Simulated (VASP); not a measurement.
# TaCuN2 (R-3m) in VASP: notebook

TaCuN2 is run at these levels: r2SCAN; tasks: single point.

Everything below comes from runs of VASP 6.6.1. Logs are shortened: lines on timing, memory, paths and dates and some standing lists are left out, and cuts for length are marked.

**1. The cell of the first run**

It takes space group R-3m (No. 166, trigonal). The conventional cell has a = 3.139 Å, b = 3.139 Å, c = 17.388 Å, α = 90.00°, β = 90.00°, γ = 120.00°. Within 2.8 Å of Ta (site symmetry -3m) lie 6 N at 2.10 Å. Cu (site symmetry -3m) has 2 N at 1.85 Å within 2.4 Å. Within 2.4 Å of N (site symmetry 3m) lie 1 Cu at 1.85 Å and 3 Ta at 2.10 Å.

**2. Single point, r2SCAN**

POSCAR

```
TaCuN2
1.0
    1.5695965672      0.9062070006      5.7959127722
   -1.5695965672      0.9062070006      5.7959127722
    0.0000000000     -1.8124140012      5.7959127722
Ta Cu N
1 1 2
Direct
    0.5000000000      0.5000000000      0.5000000000
    0.0000000000      0.0000000000      0.0000000000
    0.1061142968      0.1061142968      0.1061142968
    0.8938857032      0.8938857032      0.8938857032
```

INCAR.step1

```
SYSTEM = TaCuN2
ALGO     = Normal         ! electronic algorithm
EDIFF    = 1E-4           ! SCF threshold, eV
ENCUT    = 520            ! plane-wave cutoff, eV
GGA      = PE             ! functional
ISMEAR   = -5             ! smearing method
LASPH    = .True.         ! aspherical terms in the spheres
LCHARG   = .False.        ! write CHGCAR
LMAXMIX  = 4              ! l up to which the mixer works
LREAL    = .False.        ! projectors in reciprocal space
LWAVE    = .True.         ! write WAVECAR
NELM     = 100            ! most SCF steps
PREC     = Accurate       ! precision mode
SIGMA    = 0.02           ! smearing width, eV
```

INCAR.step2

```
SYSTEM = TaCuN2
ALGO     = Normal         ! electronic algorithm
EDIFF    = 1E-6           ! SCF threshold, eV
ENCUT    = 520            ! plane-wave cutoff, eV
ISIF     = 2              ! what is computed and relaxed
ISMEAR   = 0              ! smearing method
ISTART   = 1            
LASPH    = .True.         ! aspherical terms in the spheres
LCHARG   = .False.        ! write CHGCAR
LMAXMIX  = 4              ! l up to which the mixer works
LMIXTAU  = .True.       
LORBIT   = 10             ! projections on sites
LREAL    = .False.        ! projectors in reciprocal space
LWAVE    = .False.        ! write WAVECAR
METAGGA  = R2SCAN         ! meta-GGA
NELM     = 100            ! most SCF steps
PREC     = Accurate       ! precision mode
SIGMA    = 0.02           ! smearing width, eV
```

KPOINTS

```
k-points
0
Gamma
  12 12 12
  0 0 0
```

Potentials or basis: VASP PAW PBE potentials, release 64 (Ta_pv, Cu, N).

Command:

```console
> cat potpaw_PBE.64/Ta_pv/POTCAR potpaw_PBE.64/Cu/POTCAR potpaw_PBE.64/N/POTCAR > POTCAR
> cp INCAR.step1 INCAR
> mpirun -np 1 vasp_std > vasp.out
> cp INCAR.step2 INCAR
> mpirun -np 1 vasp_std > vasp.out
```

OUTCAR:

```text
SYSTEM = TaCuN2
   EDIFF = 1E-6
   ENCUT = 520
   ISIF = 2
   ISMEAR = 0
   ISTART = 1
   LASPH = .True.
   LORBIT = 10
   LREAL = .False.
   METAGGA = R2SCAN
   NELM = 100
   PREC = Accurate

 ion  position               nearest neighbor table
   1  0.500  0.500  0.500-   3 2.10   3 2.10   4 2.10   4 2.10   3 2.10   4 2.10
   2  0.000  0.000  0.000-   3 1.85   4 1.85
   3  0.106  0.106  0.106-   2 1.85   1 2.10   1 2.10   1 2.10
   4  0.894  0.894  0.894-   2 1.85   1 2.10   1 2.10   1 2.10

  LATTYP: Found a trigonal (rhomboedric) cell.
 ALAT       =     6.0726805757
 COS(alpha) =     0.8663880813

  Lattice vectors:

 A1 = (   1.5695965672,   0.9062070006,   5.7959127722)
 A2 = (  -1.5695965672,   0.9062070006,   5.7959127722)
 A3 = (   0.0000000000,  -1.8124140012,   5.7959127722)

Analysis of symmetry for initial positions (statically):
=====================================================================
 Subroutine PRICEL returns:
 Original cell was already a primitive cell.

 Routine SETGRP: Setting up the symmetry group for a
 trigonal (rhombohedral) supercell.

 Subroutine GETGRP returns: Found 12 space group operations
 (whereof 12 operations were pure point group operations)
 out of a pool of 12 trial point group operations.

The static configuration has the point symmetry D_3d.

Analysis of symmetry for dynamics (positions and initial velocities):
=====================================================================
 Subroutine PRICEL returns:
 Original cell was already a primitive cell.

 Routine SETGRP: Setting up the symmetry group for a
 trigonal (rhombohedral) supercell.

 Subroutine GETGRP returns: Found 12 space group operations
 (whereof 12 operations were pure point group operations)
 out of a pool of 12 trial point group operations.

The dynamic configuration has the point symmetry D_3d.

 Subroutine INISYM returns: Found 12 space group operations
 (whereof 12 operations are pure point group operations),
 and found     1 'primitive' translations

----------------------------------------------------------------------------------------

                                     Primitive cell

  volume of cell :      49.4639

  direct lattice vectors                    reciprocal lattice vectors
     1.569596567  0.906207001  5.795912772     0.318553194  0.183916772  0.057511793
    -1.569596567  0.906207001  5.795912772    -0.318553194  0.183916772  0.057511793
     0.000000000 -1.812414001  5.795912772     0.000000000 -0.367833545  0.057511793

  length of vectors
     6.072680576  6.072680576  6.072680576     0.372302462  0.372302462  0.372302462

  position of ions in fractional coordinates (direct lattice)
     0.500000000  0.500000000  0.500000000
     0.000000000  0.000000000  0.000000000
     0.106114297  0.106114297  0.106114297
     0.893885703  0.893885703  0.893885703

  ion indices of the primitive-cell ions
   primitive index   ion index
                 1           1
                 2           2
                 3           3
                 4           4

----------------------------------------------------------------------------------------

 KPOINTS: k-points

Automatic generation of k-mesh.
 Grid dimensions read from file:
 generate k-points for:   12   12   12

 Generating k-lattice:

  Cartesian coordinates                     Fractional coordinates (reciprocal lattice)
     0.026546100  0.015326398  0.004792649     0.083333333 -0.000000000  0.000000000
    -0.026546100  0.015326398  0.004792649    -0.000000000  0.083333333  0.000000000
     0.000000000 -0.030652795  0.004792649     0.000000000  0.000000000  0.083333333

  Length of vectors
     0.031025205  0.031025205  0.031025205

  Shift w.r.t. Gamma in fractional coordinates (k-lattice)
     0.000000000  0.000000000  0.000000000

 Subroutine IBZKPT returns following result:
 ===========================================

 Found    189 irreducible k-points:

 Following reciprocal coordinates:
            Coordinates               Weight
  0.000000  0.000000  0.000000      1.000000
  0.083333  0.000000  0.000000      6.000000
  0.166667 -0.000000 -0.000000      6.000000
  0.250000  0.000000 -0.000000      6.000000
  0.333333  0.000000 -0.000000      6.000000
  0.416667  0.000000 -0.000000      6.000000
[... 16 lines left out ...]
  0.500000  0.166667 -0.000000     12.000000
 -0.416667  0.166667  0.000000     12.000000
 [... further k-points ...]
   k-points           NKPTS =    189   k-points in BZ     NKDIM =    189   number of bands    NBANDS=     20
   number of dos      NEDOS =    301   number of ions     NIONS =      4
   total plane-waves  NPLWV = 110592
   dimension x,y,z NGX =    48 NGY =   48 NGZ =   48
   dimension x,y,z NGXF=    96 NGYF=   96 NGZF=   96
   ions per type =               1   1   2
   NGX,Y,Z   is equivalent  to a cutoff of  13.14, 13.14, 13.14 a.u.
   NGXF,Y,Z  is equivalent  to a cutoff of  26.28, 26.28, 26.28 a.u.
 SYSTEM =  TaCuN2
   PREC   = accura    normal or accurate (medium, high low for compatibility)
   ISTART =      1    job   : 0-new  1-cont  2-samecut
   ICHARG =      0    charge: 1-file 2-atom 10-const
   ISPIN  =      1    spin polarized calculation?
   LNONCOLLINEAR =      F non collinear calculations
   LSORBIT =      F    spin-orbit coupling
   LASPH  =      T    aspherical Exc in radial PAW
   ENCUT  =  520.0 eV  38.22 Ry    6.18 a.u.  11.29 11.29 11.29*2*pi/ulx,y,z
   NELM   =    100;   NELMIN=  2; NELMDL=  0     # of ELM steps
   EDIFF  = 0.1E-05   stopping-criterion for ELM
   LREAL  =      F    real-space projection
   EDIFFG = 0.1E-04   stopping-criterion for IOM
   NSW    =      0    number of steps for IOM
   IBRION =     -1    ionic relax: 0-MD 1-quasi-New 2-CG
   NFREE  =      0    steps in history (QN), initial steepest desc. (CG)
   ISIF   =      2    stress and relaxation
   ISYM   =      2    0-nonsym 1-usesym 2-fastsym
   POTIM  = 0.5000    time-step for ionic-motion
   TEBEG  =    0.0;   TEEND  =   0.0 temperature during run
   PSTRESS=    0.0 pullay stress
   NELECT =      32.0000    total number of electrons
   NUPDOWN=      -1.0000    fix difference up-down
   EMIN   =  10.00;   EMAX   =-10.00  energy-range for DOS
   EFERMI =   0.00;   METHOD = LEGACY
   ISMEAR =     0;   SIGMA  =   0.02  broadening in eV -4-tet -1-fermi 0-gaus
   EFERMI_NEDOS =   21; number of points for ismear=-14 and -15
   IALGO  =     38    algorithm
   IMIX   =      4    mixing-type and parameters
     AMIX     =   0.40;   BMIX     =  1.00
     AMIX_MAG =   1.60;   BMIX_MAG =  1.00
  volume/ion in A,a.u.               =      12.37        83.45
  Fermi-wavevector in a.u.,A,eV,Ry     =   1.415887  2.675639 27.276095  2.004736
  Thomas-Fermi vector in A             =   2.537279
   LORBIT       =     10    0 simple, 1 ext, 2 COOP (PROOUT), +10 PAW based schemes
   METAGGA = R2SCAN    functional components
   LHFCALC =     F    Hartree Fock is set to
   AEXX    =    0.0000 exact exchange contribution
   IVDW    =     0    specifies the selected vdW correction
   LEPSILON=     F    determine dielectric tensor
   LRPA    =     F    only Hartree local field effects (RPA)
 non-spin polarized calculation
 Gauss-broadening in eV      SIGMA  =   0.02
  energy-cutoff  :      520.00
  volume of cell :       49.46
 maximum number of plane-waves:      1348
 NGX is ok and might be reduce to    48
   NGX = 23   NGY = 23   NGZ = 23

 number of electron      31.9999999 magnetization

 Free energy of the ion-electron system (eV)
  ---------------------------------------------------
  ext. energy  EPLUGINS =         0.00000000
  ---------------------------------------------------
  free energy    TOTEN  =       -80.53819169 eV

  energy without entropy =      -80.53819169  energy(sigma->0) =      -80.53819169

 E-fermi :   5.2263     XC(G=0): -12.2781

 val. band max:        5.0056563513   @ k =   0.5000   0.5000   0.5000
 cond. band min:       5.7544237169   @ k =   0.5000   0.0000  -0.0000
 fundamental gap:      0.7487673656
 Fermi energy:         5.2262957748

 k-point     1 :       0.0000    0.0000    0.0000
  band No.  band energies     occupation
      1     -31.7546      2.00000
      2     -31.4171      2.00000
      3     -31.4171      2.00000
      4     -12.2254      2.00000
      5      -9.4629      2.00000
      6      -2.8115      2.00000
[... 12 lines left out ...]
     19       6.9160      0.00000
     20       9.7619      0.00000

 k-point     2 :       0.0833    0.0000    0.0000
  band No.  band energies     occupation
      1     -31.7466      2.00000
      2     -31.4616      2.00000
      3     -31.4264      2.00000
      4     -12.0902      2.00000
      5      -9.5417      2.00000
      6      -2.6799      2.00000
[... 12 lines left out ...]
     19       6.9876      0.00000
     20       9.8945      0.00000

 k-point     3 :       0.1667   -0.0000   -0.0000
  band No.  band energies     occupation
      1     -31.7247      2.00000
      2     -31.5812      2.00000
      3     -31.4518      2.00000
      4     -11.7175      2.00000
      5      -9.7483      2.00000
      6      -2.3074      2.00000
[... 12 lines left out ...]
     19       7.5303      0.00000
     20      10.1257      0.00000

 k-point     4 :       0.2500    0.0000   -0.0000
  band No.  band energies     occupation
      1     -31.7437      2.00000
      2     -31.6911      2.00000
      3     -31.4862      2.00000
      4     -11.2134      2.00000
      5      -9.9911      2.00000
      6      -1.7912      2.00000
[... 429 lines left out ...]
 k-point    23 :       0.5000    0.1667   -0.0000
  band No.  band energies     occupation
      1     -31.9666      2.00000
      2     -31.6453      2.00000
      3     -31.6274      2.00000
      4     -10.5138      2.00000
      5     -10.0067      2.00000
      6      -1.4222      2.00000
[... 12 lines left out ...]
     19       8.6649      0.00000
     20       9.7161      0.00000

 k-point    24 :      -0.4167    0.1667    0.0000
  band No.  band energies     occupation
      1     -31.9930      2.00000
      2     -31.6578      2.00000
      3     -31.6245      2.00000
      4     -10.5714      2.00000
      5      -9.8497      2.00000
      6      -1.6252      2.00000
[... 12 lines left out ...]
     19       8.6152      0.00000
     20       9.5858      0.00000

 [... further k-points ...]

------------------------ aborting loop because EDIFF is reached ----------------------------------------

  FORCE on cell =-STRESS in cart. coord.  units (eV):
  Direction    XX          YY          ZZ          XY          YZ          ZX
  --------------------------------------------------------------------------------------
  -------------------------------------------------------------------------------------
  Total        0.2680108      0.2680108      0.4998166      0.0000000      0.0000000      0.0000000
  in kB        8.6810929      8.6810929     16.1894736      0.0000000      0.0000000      0.0000000
  external PRESSURE =      11.1838865 kB  Pullay stress =       0.0000000 kB

 VOLUME and BASIS-vectors are now :
 -----------------------------------------------------------------------------
  energy-cutoff  :      520.00
  volume of cell :       49.46
      direct lattice vectors                 reciprocal lattice vectors
     1.569596567  0.906207001  5.795912772     0.318553194  0.183916772  0.057511793
    -1.569596567  0.906207001  5.795912772    -0.318553194  0.183916772  0.057511793
     0.000000000 -1.812414001  5.795912772     0.000000000 -0.367833545  0.057511793

 POSITION                                       TOTAL-FORCE (eV/Angst)
 -----------------------------------------------------------------------------------
      0.00000      0.00000      8.69387         0.000000      0.000000      0.000000
      0.00000      0.00000      0.00000        -0.000000      0.000000      0.000000
      0.00000      0.00000      1.84509         0.000000      0.000000     -0.013654
      0.00000      0.00000     15.54265         0.000000     -0.000000      0.013654
 -----------------------------------------------------------------------------------
    total drift:                               -0.000000     -0.000000      0.000000

  FREE ENERGIE OF THE ION-ELECTRON SYSTEM (eV)
  ---------------------------------------------------
  free  energy   TOTEN  =       -80.5381916946 eV

  energy  without entropy=      -80.5381916946  energy(sigma->0) =      -80.53819169

 total charge

# of ion       s       p       d       tot
------------------------------------------
    1        0.352   6.329   2.144   8.825
    2        0.455   0.369   9.243  10.067
    3        1.259   2.562   0.000   3.821
    4        1.259   2.562   0.000   3.821
--------------------------------------------------
tot          3.324  11.822  11.387  26.533
```

Wall time 23 min (1 thread of Intel Xeon 6975P-C (Granite Rapids), shared host); peak memory 0.51 GiB.

What came out:

| Property | Result |
| --- | --- |
| Free energy | -80.5382 eV |
| Pressure | 1.1 GPa |
| Largest force | 0.014 eV/Å |
| Band gap on the k mesh | 0.75 eV (least direct gap 1.01 eV) |
| Valence electrons inside the program's atomic spheres | Ta 8.82; Cu 10.07; N 3.82 |

Forces on the atoms (eV/Å):
```
Ta   0.000  0.000  0.000
Cu   0.000  0.000  0.000
N    0.000  0.000 -0.014
N    0.000  0.000  0.014
```

Levels at points of the mesh, in eV from the valence-band top:
| k point | band 14 | band 15 | band 16 | band 17 | band 18 | band 19 |
| --- | --- | --- | --- | --- | --- | --- |
| (0.00, 0.00, 0.00) | -1.78 | -1.11 | -1.11 | 1.47 | 1.47 | 1.91 |
| (0.50, 0.00, 0.00) | -1.00 | -0.64 | -0.26 | 0.75 | 3.52 | 3.70 |
| (0.50, 0.50, 0.00) | -1.59 | -1.46 | -0.79 | 1.51 | 3.62 | 3.71 |
| (0.50, 0.50, 0.50) | -1.94 | 0.00 | 0.00 | 1.42 | 1.42 | 3.34 |

Caveat: the PAW data sets were made with another functional, which shifts forces and pressure a little; spin-orbit coupling is left out, which moves the levels of the heavy elements. r2SCAN opens gaps a little over a GGA but as a rule still falls short of measured ones.

(Part 1 of 2 ends here.)
